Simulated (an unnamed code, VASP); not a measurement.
# NaHF2: VASP beside the unnamed code, part 2 of 2

One calculation is typed for both programs; each brings its own data sets. How far apart do they land? The cell is taken from a series of runs on this material, whose earlier steps may have relaxed, scaled, displaced or heated it; both programs get it as it stands.

VASP 6.6.1 and the unnamed code.

So far: The structure; VASP: dielectric response, PBEsol.

## (3) the unnamed code: dielectric response, PBEsol

Level of this step: the unnamed code beside VASP: Kohn-Sham DFT, plane waves, PBEsol (unnamed code).

The unnamed code runs on its default PAW (the set named soft_2) files.

The same cell, functional and mesh now go to the unnamed code, which takes its cutoff from its data sets.

The input, input.yaml:

```yaml
crystal:
  lattice:
    - [1.737, 1.0028574176, 4.5833333333]
    - [-1.737, 1.0028574176, 4.5833333333]
    - [0.0, -2.0057148352, 4.5833333333]
  atoms:
    - { symbol: Na, position: [0.0, 0.0, 0.0] }
    - { symbol: H, position: [0.5, 0.5, 0.5] }
    - { symbol: F, position: [0.4176, 0.4176, 0.4176] }
    - { symbol: F, position: [0.5824, 0.5824, 0.5824] }
kpoints:
  mp_grid: { grid: [8, 8, 8] }
hamiltonian:
  xc: pbesol
scf:
  occupations: { method: fixed }
dielectric: {}
```

Launch:

```console
$ dft run input.yaml --threads 4 --pin off --max-ram 5529MiB --backend cpu --events-out ev --progress --plain --runs-dir out
```

Numbers of over 12 decimals in the logs are rounded to 6 here.

The log of the run:

```text
Engine: dft, aarch64-unknown-linux-gnu
Pseudopotentials: kind: paw
Pseudopotential: Na, paw, valence charge 9, recommended cutoff 420 eV (normal), Na.paw
Pseudopotential: H, paw, valence charge 1, recommended cutoff 420 eV (normal), H.paw
Pseudopotential: F, paw, valence charge 7, recommended cutoff 420 eV (normal), F.paw
Functional definition: PBEsol
  exchange = pbesol_x
  correlation = pbesol_c
Crystal: 4 atoms, lattice volume = 47.904 Å³
Basis set: ecut = 420 eV, 957 PW (Γ), exchange–correlation on 72×72×72 points (8 copies of the dense FFT grid, shifted against one another)
Bands: 16, of which v1, the nominal top of the filled ones, is band 12 counted from 1 (11 counted from 0)
Symmetry: 12 space group operations
k-points: 150 of 512 (irreducible under 2 space group operations, time reversal used)
Non-local potential: Na, projectors of the file, l = 0: 3, l = 1: 2, l = 2: 1
Non-local potential: H, projectors of the file, l = 0: 2, l = 1: 1
Non-local potential: F, projectors of the file, l = 0: 2, l = 1: 2, l = 2: 1
PAW form: soft (Blöchl's): semilocal exchange-correlation on the pseudo side does not see the compensation charge
PAW frozen core: Na, regenerated for the run's functional, and the local potential with it (the file was generated under x = pbe(κ = 0.804, μ = 0.219515), c = pbe(β = 0.066725))
PAW frozen core: F, regenerated for the run's functional, and the local potential with it (the file was generated under x = pbe(κ = 0.804, μ = 0.219515), c = pbe(β = 0.066725))
PAW one-centre angular grid: Na, 110 points (default); XC on 64 Gauss nodes
PAW one-centre angular grid: H, 110 points (default); XC on 64 Gauss nodes
PAW one-centre angular grid: F, 110 points (default); XC on 64 Gauss nodes
Initial density: superposition of atomic densities (neutral atoms: chi_scale 0, normalization atom), corrected by the library's trained network
Initial wavefunctions: pseudopotential atomic-orbital guess
Functional: x = pbesol(κ = 0.804, μ = 0.123457), c = pbesol(β = 0.046)
SCF iter   1: F=—  HF=-3095.911022 eV  |F-HF|=—  |Δ(HF+E_count)|=         —  Δρ=9.40e-3  dr2=2.26e-2  ethr=1.77e-3  ⟨swp⟩=4.1  Hψ=11245  notcnv=0  defer=226
preconditioner: auto → none  [insulator: Δε(μ)=6.772 eV  Ē_g=22.322 eV  n_scr=14 (ndim 8)  ℏωp=25.2 eV  f_vac=0.260  ε∞_Penn≈2.3]
SCF iter   2: F=—  HF=-3095.905168 eV  |F-HF|=—  |Δ(HF+E_count)|=   5.85e-3  Δρ=3.29e-3  dr2=2.83e-3  ethr=9.40e-5  ⟨swp⟩=2.0  Hψ=5471  notcnv=0  defer=300
SCF iter   3: F=—  HF=-3095.904375 eV  |F-HF|=—  |Δ(HF+E_count)|=   7.93e-4  Δρ=6.60e-4  dr2=5.86e-5  ethr=1.18e-5  ⟨swp⟩=2.0  Hψ=4198  notcnv=0  defer=300
SCF iter   4: F=—  HF=-3095.904480 eV  |F-HF|=—  |Δ(HF+E_count)|=   1.05e-4  Δρ=1.59e-4  dr2=2.93e-6  ethr=2.44e-7  ⟨swp⟩=3.0  Hψ=4609  notcnv=0  defer=300
SCF iter   5: F=—  HF=-3095.904493 eV  |F-HF|=—  |Δ(HF+E_count)|=   1.28e-5  Δρ=1.86e-5  dr2=5.44e-8  ethr=1.22e-8  ⟨swp⟩=2.0  Hψ=4291  notcnv=0  defer=147
SCF iter   6: F=—  HF=-3095.904493 eV  |F-HF|=—  |Δ(HF+E_count)|=   1.72e-7  Δρ=2.29e-6  dr2=1.34e-9  ethr=2.27e-10  ⟨swp⟩=2.1  Hψ=4071  notcnv=0
SCF iter   7: F=-3095.904493 eV  HF=-3095.904493 eV  |F-HF|=3.05e-11  |Δ(HF+E_count)|=   1.59e-9  Δρ=2.52e-7  dr2=3.57e-11  ethr=1.00e-12  ⟨swp⟩=4.8  Hψ=9181  notcnv=0
SCF 1 converged in 7 iterations: F = -3095.904493 eV  dr2 = 3.57e-11
  greatest PAW one-centre occupation: 0.999 electrons in one spin orbital (limit 2), on the Na atom at site 0 (counted from 0), in its partial waves of l = 0
NSCF: frozen V_eff on 5 k-points
DFPT response loops at Γ: preconditioner auto → none (the input reference at scf.mixing.eps_inf says where Resta's filter doesn't serve); β = 0.50; Broyden in place of MSR1
SCF converged after 7 iterations
Free energy (F): -3095.904493 eV
Harris-Foulkes:  -3095.904493 eV  (|F-HF|=3.05e-11)
Internal energy: -3095.904493 eV  (E = F + TS)
E sigma→0 (E₀):  -3095.904493 eV
Fermi energy:    -1.760684 eV
--- Per-component energies (eV) ---
  E_band       = -339.346919
  E_kinetic    = 547.685937
  E_local      = -2671.887418  (includes V_loc(G=0)·N_el)
  E_nonlocal   = 265.251463
  E_hartree    = 977.747815
  E_xc         = -204.859580
  E_vxc        = -264.388312  (∫ρ·V_xc dr)
  E_paw        = -641.564333  (= ΣΔE_a)
  E_vpaw       = -171.507336  (= ΣTr[D̂ρ^β])
  E_aug_tail   = 0.003243  (compensation charges beyond the density's cutoff)
  E_ewald      = -1368.421199
  E_core_change = 0.139579  (= ΣΔE_core)
  E_smearing   = -0.000000  (= −TS)
  E_closure    = -0.000000  (closes the sum)
  Σ components = -3095.904493   (vs F -3095.904493, Δ=0.00e0)
--- Band table (eV; the first three rows and the last of 150) ---
  k-point 0: bands = [... 8 lower, -2.2797, -1.9892, -1.9892, -1.9170, 5.1520, 11.4445, 12.6014, 15.9490]
  k-point 1: bands = [... 8 lower, -2.3037, -2.0869, -2.0027, -1.8895, 5.5693, 11.5452, 12.7942, 15.5245]
  k-point 2: bands = [... 8 lower, -2.3614, -2.2054, -2.0354, -1.9386, 6.6500, 11.7271, 13.2952, 13.7066]
  k-point 149: bands = [... 8 lower, -2.4875, -2.4875, -1.7607, -1.7607, 6.9176, 7.9929, 14.7004, 17.4128]
--- Dielectric response (ions clamped): 2 representative field directions + reference, on 150 of 512 k-points (Σ response iterations 13) ---
  k mesh reduced under 2 symmetry operations, with k and −k counted as one. Each operation leaves every solved perturbation unchanged. A smaller set is not considered because the run solves the response to a homogeneous field
  ε∞ (high-frequency dielectric tensor):
        1.666391     0.000000     0.000000
       -0.000000     1.666391     0.000000
        0.000000     0.000000     1.856229
  Born effective charges Z* (e; rows j = field, columns β = displacement):
    site 0:
         1.04096    0.00000    0.00000
         0.00000    1.04096    0.00000
         0.00000    0.00000    1.03224
    site 1:
         0.32806    0.00000    0.00000
         0.00000    0.32806    0.00000
         0.00000    0.00000    2.00378
    site 2:
        -0.68451    0.00000   -0.00000
         0.00000   -0.68451   -0.00000
         0.00000   -0.00000   -1.51801
    site 3:
        -0.68451    0.00000    0.00000
         0.00000   -0.68451   -0.00000
         0.00000   -0.00000   -1.51801
  Z* charge neutrality: 4.753e-5 e pre-enforcement
  k-mesh period / interband length: 27.8 Å / 0.76 Å = 36.77 at k = (0.0000, 0.0000, 0.0000), direct gap 7.069 eV — 14 or more, which is no proof of convergence
```

It took 13 s on 4 threads of Arm Neoverse V1, shared host; peak memory 0.68 GiB.

The column dr2 measures how far the density is from self-consistency, as an energy; F and HF (Harris–Foulkes) agree once it is small.

## (4) Differences

Known differences besides the potentials themselves: fixed occupations in the unnamed code, narrow Gaussian smearing in VASP; the data sets hold 24 valence electrons in the unnamed code (on its default PAW (the set named soft_2) files) and 22 in VASP; the cutoff is 420 eV in the unnamed code and 520 eV in VASP; the unnamed code makes its cores anew for this functional, VASP keeps those of its PBE data sets. Total energies have different zeros and are not compared.

The two programs side by side:

| quantity | unnamed code | VASP | difference |
| --- | --- | --- | --- |
| ε∞ xx | 1.67 | 1.66 | +0.49 % |
| ε∞ yy | 1.67 | 1.66 | +0.49 % |
| ε∞ zz | 1.86 | 1.85 | +0.54 % |

## (5) Results

| Quantity | Value |
| --- | --- |
| difference in ε∞ zz (dielectric response, PBEsol) | 0.54 % |

The difference in ε∞ zz is 0.54 % (dielectric response, PBEsol), within the 5 % picked in this series as the mark of a large difference. The data sets hold unlike numbers of valence electrons (24 in the unnamed code and 22 in VASP), so part of the differences may come from the potentials. Such differences can come from data sets, numerical settings and the points named under the comparisons, not from the functional's error against experiment.

[Lines on the potential files, build, host, timing and source positions are cut from VASP's logs without a mark.]

[Logs are printed without paths, hosts, clocks, repeated set-up lines and the standing remarks that a program may print on its own settings, such as how far it seeks lower states.]

[Hosts, paths, dates, database ids (printed as entryN), source tags and the programs' standing remarks are cut or masked in the printed files.]

[VASP runs that did not converge can be left out without a line of their own.]
